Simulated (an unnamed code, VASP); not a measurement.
## BeS: VASP beside the unnamed code

Aim: how closely do two programs agree when they are given the same cell, functional and k mesh? The cell is taken from a series of runs on this material, whose earlier steps may have relaxed, scaled, displaced or heated it; both programs get it as it stands.

Calculated with the unnamed code; plane waves, with VASP 6.6.1 beside it; r2SCAN.

## Step 1: Starting point

Symmetry: F-43m, No. 216, cubic system. The conventional cell has a = 4.868 Å, b = 4.868 Å, c = 4.868 Å, α = 90.00°, β = 90.00°, γ = 90.00°. Nearest to Be lie 4 S at 2.11 Å. Nearest to S lie 4 Be at 2.11 Å. Farther neighbours and most contacts between anions are not listed.

## Step 2: unnamed code: relaxation of cell and atoms, r2SCAN

The unnamed code runs on its default PAW (the set named soft_2) files.

The relaxed volume is the usual yardstick between codes: in a stiff, nearly cubic crystal its relative difference is about their pressure difference at one cell divided by the bulk modulus.

Input file input.yaml:

```yaml
crystal:
  lattice:
    - [0.0, 2.4342492579, 2.4342492579]
    - [2.4342492579, 0.0, 2.4342492579]
    - [2.4342492579, 2.4342492579, 0.0]
  atoms:
    - { symbol: Be, position: [0.0, 0.0, 0.0] }
    - { symbol: S, position: [0.25, 0.25, 0.25] }
kpoints:
  mp_grid: { grid: [8, 8, 8] }
hamiltonian:
  xc: r2scan
scf:
  occupations: { method: fixed }
output:
  forces: true
  stress: true
  eigenvalues: true
relax:
  adjacent_minimum: "off"
  f_tol: 0.001
  max_steps: 60
  cell: { stress_tol: 0.01 }
```

On the command line:

```
$ dft run input.yaml --threads 4 --pin off --max-ram 16384MiB --backend cpu --events-out ev --progress --plain --runs-dir out
```

Numbers of over 12 decimals in the logs are rounded to 6 here.

The program printed:

```text
Engine: dft, x86_64-unknown-linux-gnu
Pseudopotentials: kind: paw
Pseudopotential: Be, paw, valence charge 2, recommended cutoff 500 eV (meta_gga), Be.paw
Pseudopotential: S, paw, valence charge 6, recommended cutoff 500 eV (meta_gga), S.paw
Functional definition: r2SCAN
  parameter k0 = 0.174
  parameter k1 = 0.065
  parameter a1 = 4.9479
  exchange = r2scan_x(k0 = k0, k1 = k1, a1 = a1)
  correlation = r2scan_c
Crystal: 2 atoms, lattice volume = 28.849 Å³
Basis set: ecut = 500 eV, 725 PW (Γ), exchange–correlation on 108×108×108 points (64 copies of the dense FFT grid, shifted against one another)
Bands: 8, of which v1, the nominal top of the filled ones, is band 4 counted from 1 (3 counted from 0)
Symmetry: 24 space group operations
Space group: F-43m (ITA 216), of the structure as read, at distance tolerance 3.1e-5 Å
k-points: 29 of 512 (time reversal used)
Non-local potential: Be, projectors of the file, l = 0: 2, l = 1: 2, l = 2: 1
Non-local potential: S, projectors of the file, l = 0: 2, l = 1: 2, l = 2: 2
PAW form: soft (Blöchl's): semilocal exchange-correlation on the pseudo side does not see the compensation charge
PAW frozen core: Be, regenerated for the run's functional (the file was generated under x = pbe(κ = 0.804, μ = 0.219515), c = pbe(β = 0.066725))
PAW frozen core: S, regenerated for the run's functional (the file was generated under x = pbe(κ = 0.804, μ = 0.219515), c = pbe(β = 0.066725))
PAW one-centre angular grid: Be, 302 points (default); XC on 255 of its mesh's 2635 points in the sphere
PAW one-centre angular grid: S, 302 points (default); XC on 160 Gauss nodes
Initial density: superposition of atomic densities (neutral atoms: chi_scale 0, normalization atom), corrected by the library's trained network
Initial wavefunctions: pseudopotential atomic-orbital guess
Functional: x = r2scan, c = r2scan; τ floored in thin density (d = 2e-4 eV/Å³)
SCF iter   1: F=—  HF=-1001.522728 eV  |F-HF|=—  |Δ(HF+E_count)|=         —  Δρ=4.77e-3  dr2=5.25e-3  dr2_τ=2.88e-2  ethr=1.77e-3  ⟨swp⟩=4.3  Hψ=1674  notcnv=0  defer=42
preconditioner: auto → none  [insulator: Δε(μ)=3.496 eV  Ē_g=13.576 eV  n_scr=0 (ndim 8)  ℏωp=19.6 eV  f_vac=0.000  ε∞_Penn≈3.1]
SCF iter   2: F=—  HF=-1001.595578 eV  |F-HF|=—  |Δ(HF+E_count)|=   7.29e-2  Δρ=3.07e-3  dr2=2.14e-3  dr2_τ=2.88e-5  ethr=6.56e-5  ⟨swp⟩=2.1  Hψ=653  notcnv=0  defer=48
SCF iter   3: F=—  HF=-1001.596167 eV  |F-HF|=—  |Δ(HF+E_count)|=   5.88e-4  Δρ=1.48e-3  dr2=9.21e-4  dr2_τ=3.74e-5  ethr=2.67e-5  ⟨swp⟩=2.0  Hψ=408  notcnv=0  defer=51
SCF iter   4: F=—  HF=-1001.596133 eV  |F-HF|=—  |Δ(HF+E_count)|=   3.38e-5  Δρ=4.06e-4  dr2=6.96e-5  dr2_τ=6.57e-7  ethr=1.15e-5  ⟨swp⟩=2.9  Hψ=402  notcnv=0  defer=52
SCF iter   5: F=—  HF=-1001.596141 eV  |F-HF|=—  |Δ(HF+E_count)|=   8.73e-6  Δρ=1.73e-5  dr2=4.37e-8  dr2_τ=5.71e-9  ethr=8.70e-7  ⟨swp⟩=2.1  Hψ=351  notcnv=0  defer=52
SCF iter   6: F=-1001.596142 eV  HF=-1001.596142 eV  |F-HF|=1.17e-9  |Δ(HF+E_count)|=   1.64e-7  Δρ=3.36e-6  dr2=3.66e-9  dr2_τ=2.71e-10  ethr=5.46e-10  ⟨swp⟩=5.1  Hψ=1417  notcnv=0
SCF 1 converged in 6 iterations: F = -1001.596142 eV  dr2 = 3.66e-9
  greatest PAW one-centre occupation: 0.868 electrons in one spin orbital (limit 2), on the S atom at site 1 (counted from 0), in its partial waves of l = 0
relax step   1: F+E_penalty+E_count = -1001.59614165 eV  Δ(F+E_penalty+E_count) = +0.000e0 eV  max|allowed force component| = 1.636e-16 eV/Å  Δτ_max = 0.0000 Å  P = +0.008 GPa  Ω = 28.849 Å³  (6 SCF iters, dr2 threshold 1.00e-7 eV, accepted)
Initial density: handed on by an earlier stage of this run
Initial wavefunctions: pseudopotential atomic-orbital guess (no wavefunctions were taken with the density)
iter 1 solved again at ethr=4.42e-7 eV; its pass at ethr=3.10e-3 eV (dr2=3.54e-5 eV) is discarded
SCF iter   1: F=—  HF=-1001.596141 eV  |F-HF|=—  |Δ(HF+E_count)|=         —  Δρ=4.01e-6  dr2=5.26e-9  dr2_τ=3.90e-10  ethr=4.42e-7  ⟨swp⟩=2.8  Hψ=2292  notcnv=0  defer=46
eigensolver tolerance schedule: the retry pair's looser diagonalisation over-reported the residual by 6724.52 of it (diagonalisation noise at 23.36 of the residual, at the tolerance the schedule requests for it); recorded, not acted on — ethr = c·dr2/N_el stays at c = 1.0e-1
preconditioner: auto → none  [insulator: Δε(μ)=3.589 eV  Ē_g=13.572 eV  n_scr=0 (ndim 8)  ℏωp=19.6 eV  f_vac=0.000  ε∞_Penn≈3.1]
SCF iter   2: F=—  HF=-1001.596142 eV  |F-HF|=—  |Δ(HF+E_count)|=   7.33e-7  Δρ=7.62e-7  dr2=7.29e-11  dr2_τ=5.54e-11  ethr=6.57e-11  ⟨swp⟩=3.2  Hψ=417  notcnv=0  defer=41
SCF iter   3: F=—  HF=-1001.596142 eV  |F-HF|=—  |Δ(HF+E_count)|=  1.32e-10  Δρ=4.17e-7  dr2=1.19e-11  dr2_τ=4.43e-12  ethr=9.11e-13 (applied; sched 1.00e-12)  ⟨swp⟩=2.0  Hψ=333  notcnv=0  defer=41
SCF iter   4: F=-1001.596142 eV  HF=-1001.596142 eV  |F-HF|=2.27e-13  |Δ(HF+E_count)|=  5.41e-11  Δρ=4.17e-8  dr2=1.78e-13  dr2_τ=6.67e-14  ethr=1.00e-12  ⟨swp⟩=5.7  Hψ=1499  notcnv=0
SCF 2 converged in 4 iterations: F = -1001.596142 eV  dr2 = 1.78e-13
relax step   2: F+E_penalty+E_count = -1001.59614165 eV  Δ(F+E_penalty+E_count) = -1.180e-9 eV  max|allowed force component| = 1.434e-16 eV/Å  Δτ_max = 0.0000 Å  P = +0.008 GPa  Ω = 28.849 Å³  stress off target by 7.69e-3 GPa  SCF on the basis re-selected at this cell (its energy is not comparable with the rows above)  (4 SCF iters)
basis re-selected at this cell: Δ(F+E_penalty+E_count) = -1.180e-9 eV, ΔP = -0.000 GPa vs the last step (what re-selecting the basis moved, of the pressure what is left beyond the Pulay correction that the steps carried, after the strain that the cell walked since its last selection, with what the two solves' SCF thresholds leave and, on support functions, any second-order correction that the steps lacked; it is no m [...]
SCF converged after 4 iterations
Free energy (F): -1001.596142 eV
Harris-Foulkes:  -1001.596142 eV  (|F-HF|=2.27e-13)
Internal energy: -1001.596142 eV  (E = F + TS)
E sigma→0 (E₀):  -1001.596142 eV
Fermi energy:    4.999596 eV
--- Per-component energies (eV) ---
  E_band       = -2.449274
  E_kinetic    = 127.847651
  E_local      = -116.558777  (includes V_loc(G=0)·N_el)
  E_nonlocal   = 32.283317
  E_hartree    = 36.250390
  E_xc         = -111.195106
  E_vxc        = -117.426925  (∫ρ·V_xc dr)
  E_paw        = -670.424442  (= ΣΔE_a)
  E_vpaw       = -6.404505  (= ΣTr[D̂ρ^β])
  E_aug_tail   = 0.000001  (compensation charges beyond the density's cutoff)
  E_vtau       = 5.309185  (kinetic-family band-sum trace: ∫τ·v_τ [+ j·A + Jᵃ·Aᵃ] dr)
  E_ewald      = -299.677383
  E_core_change = -0.121794  (= ΣΔE_core)
  E_smearing   = -0.000000  (= −TS)
  E_closure    = 0.000000  (closes the sum)
  Σ components = -1001.596142   (vs F -1001.596142, Δ=0.00e0)
--- Forces (eV/Å), atoms counted from 1 ---
  atom   1  Be     0.00000000    -0.00000000     0.00000000
  atom   2  S      0.00000000    -0.00000000    -0.00000000
  max |Σ_I F_I| component: 3.05e-16 eV/Å
--- Stress (GPa, compression-positive) ---
        0.007690      -0.000000      -0.000000
       -0.000000       0.007690       0.000000
       -0.000000       0.000000       0.007690
  P = ⅓ Tr σ = 0.0077 GPa (0.077 kbar)
--- Band table (eV; the first three rows and the last of 29) ---
  k-point 0: bands = ["-9.2216", "4.9996", "4.9996", "4.9996", "11.2338", "11.2338", "11.2338", "11.5816"]
  k-point 1: bands = ["-9.0390", "3.7997", "4.8018", "4.8018", "11.2099", "11.5983", "11.5983", "12.8189"]
  k-point 2: bands = ["-8.5370", "1.6548", "4.4022", "4.4022", "11.1387", "12.1497", "12.1497", "14.9938"]
  k-point 28: bands = ["-6.9605", "0.6384", "1.0819", "1.6443", "11.9413", "13.6788", "14.1987", "14.4192"]
--- Relaxed structure (1 steps of the walk, 1 accepted, 1 SCFs on fresh bases) ---
  F+E_penalty+E_count = -1001.59614165 eV   max|allowed force component| = 1.434e-16 eV/Å   (the final SCF, on the basis selected at the relaxed cell)
  cell:  # Å, volume = 28.8486 Å³
    - [0.0, 2.4342492579, 2.4342492579]
    - [2.4342492579, 0.0, 2.4342492579]
    - [2.4342492579, 2.4342492579, 0.0]
  atoms:
    - { symbol: Be, position: [0.0, 0.0, 0.0] }
    - { symbol: S, position: [0.25, 0.25, 0.25] }
```

Run time: 1.1 s. Hardware: 4 threads of Intel Xeon Platinum 8488C (Sapphire Rapids), shared host; peak memory 0.45 GiB.

In the SCF lines HF is the Harris–Foulkes energy and dr2 the Hartree energy of the density residual, in eV; the loop may stop once dr2 is under the threshold and the program's other checks hold. Hψ counts applications of the Hamiltonian.

(Part 1 of 2 ends here.)

[Lines on the potential files, build, host, timing and source positions are cut from VASP's logs without a mark.]

[Logs are printed without paths, hosts, clocks, repeated set-up lines and the standing remarks that a program may print on its own settings, such as how far it seeks lower states.]

[Hosts, paths, dates, database ids (printed as entryN), source tags and the programs' standing remarks are cut or masked in the printed files.]

[VASP runs that did not converge can be left out without a line of their own.]
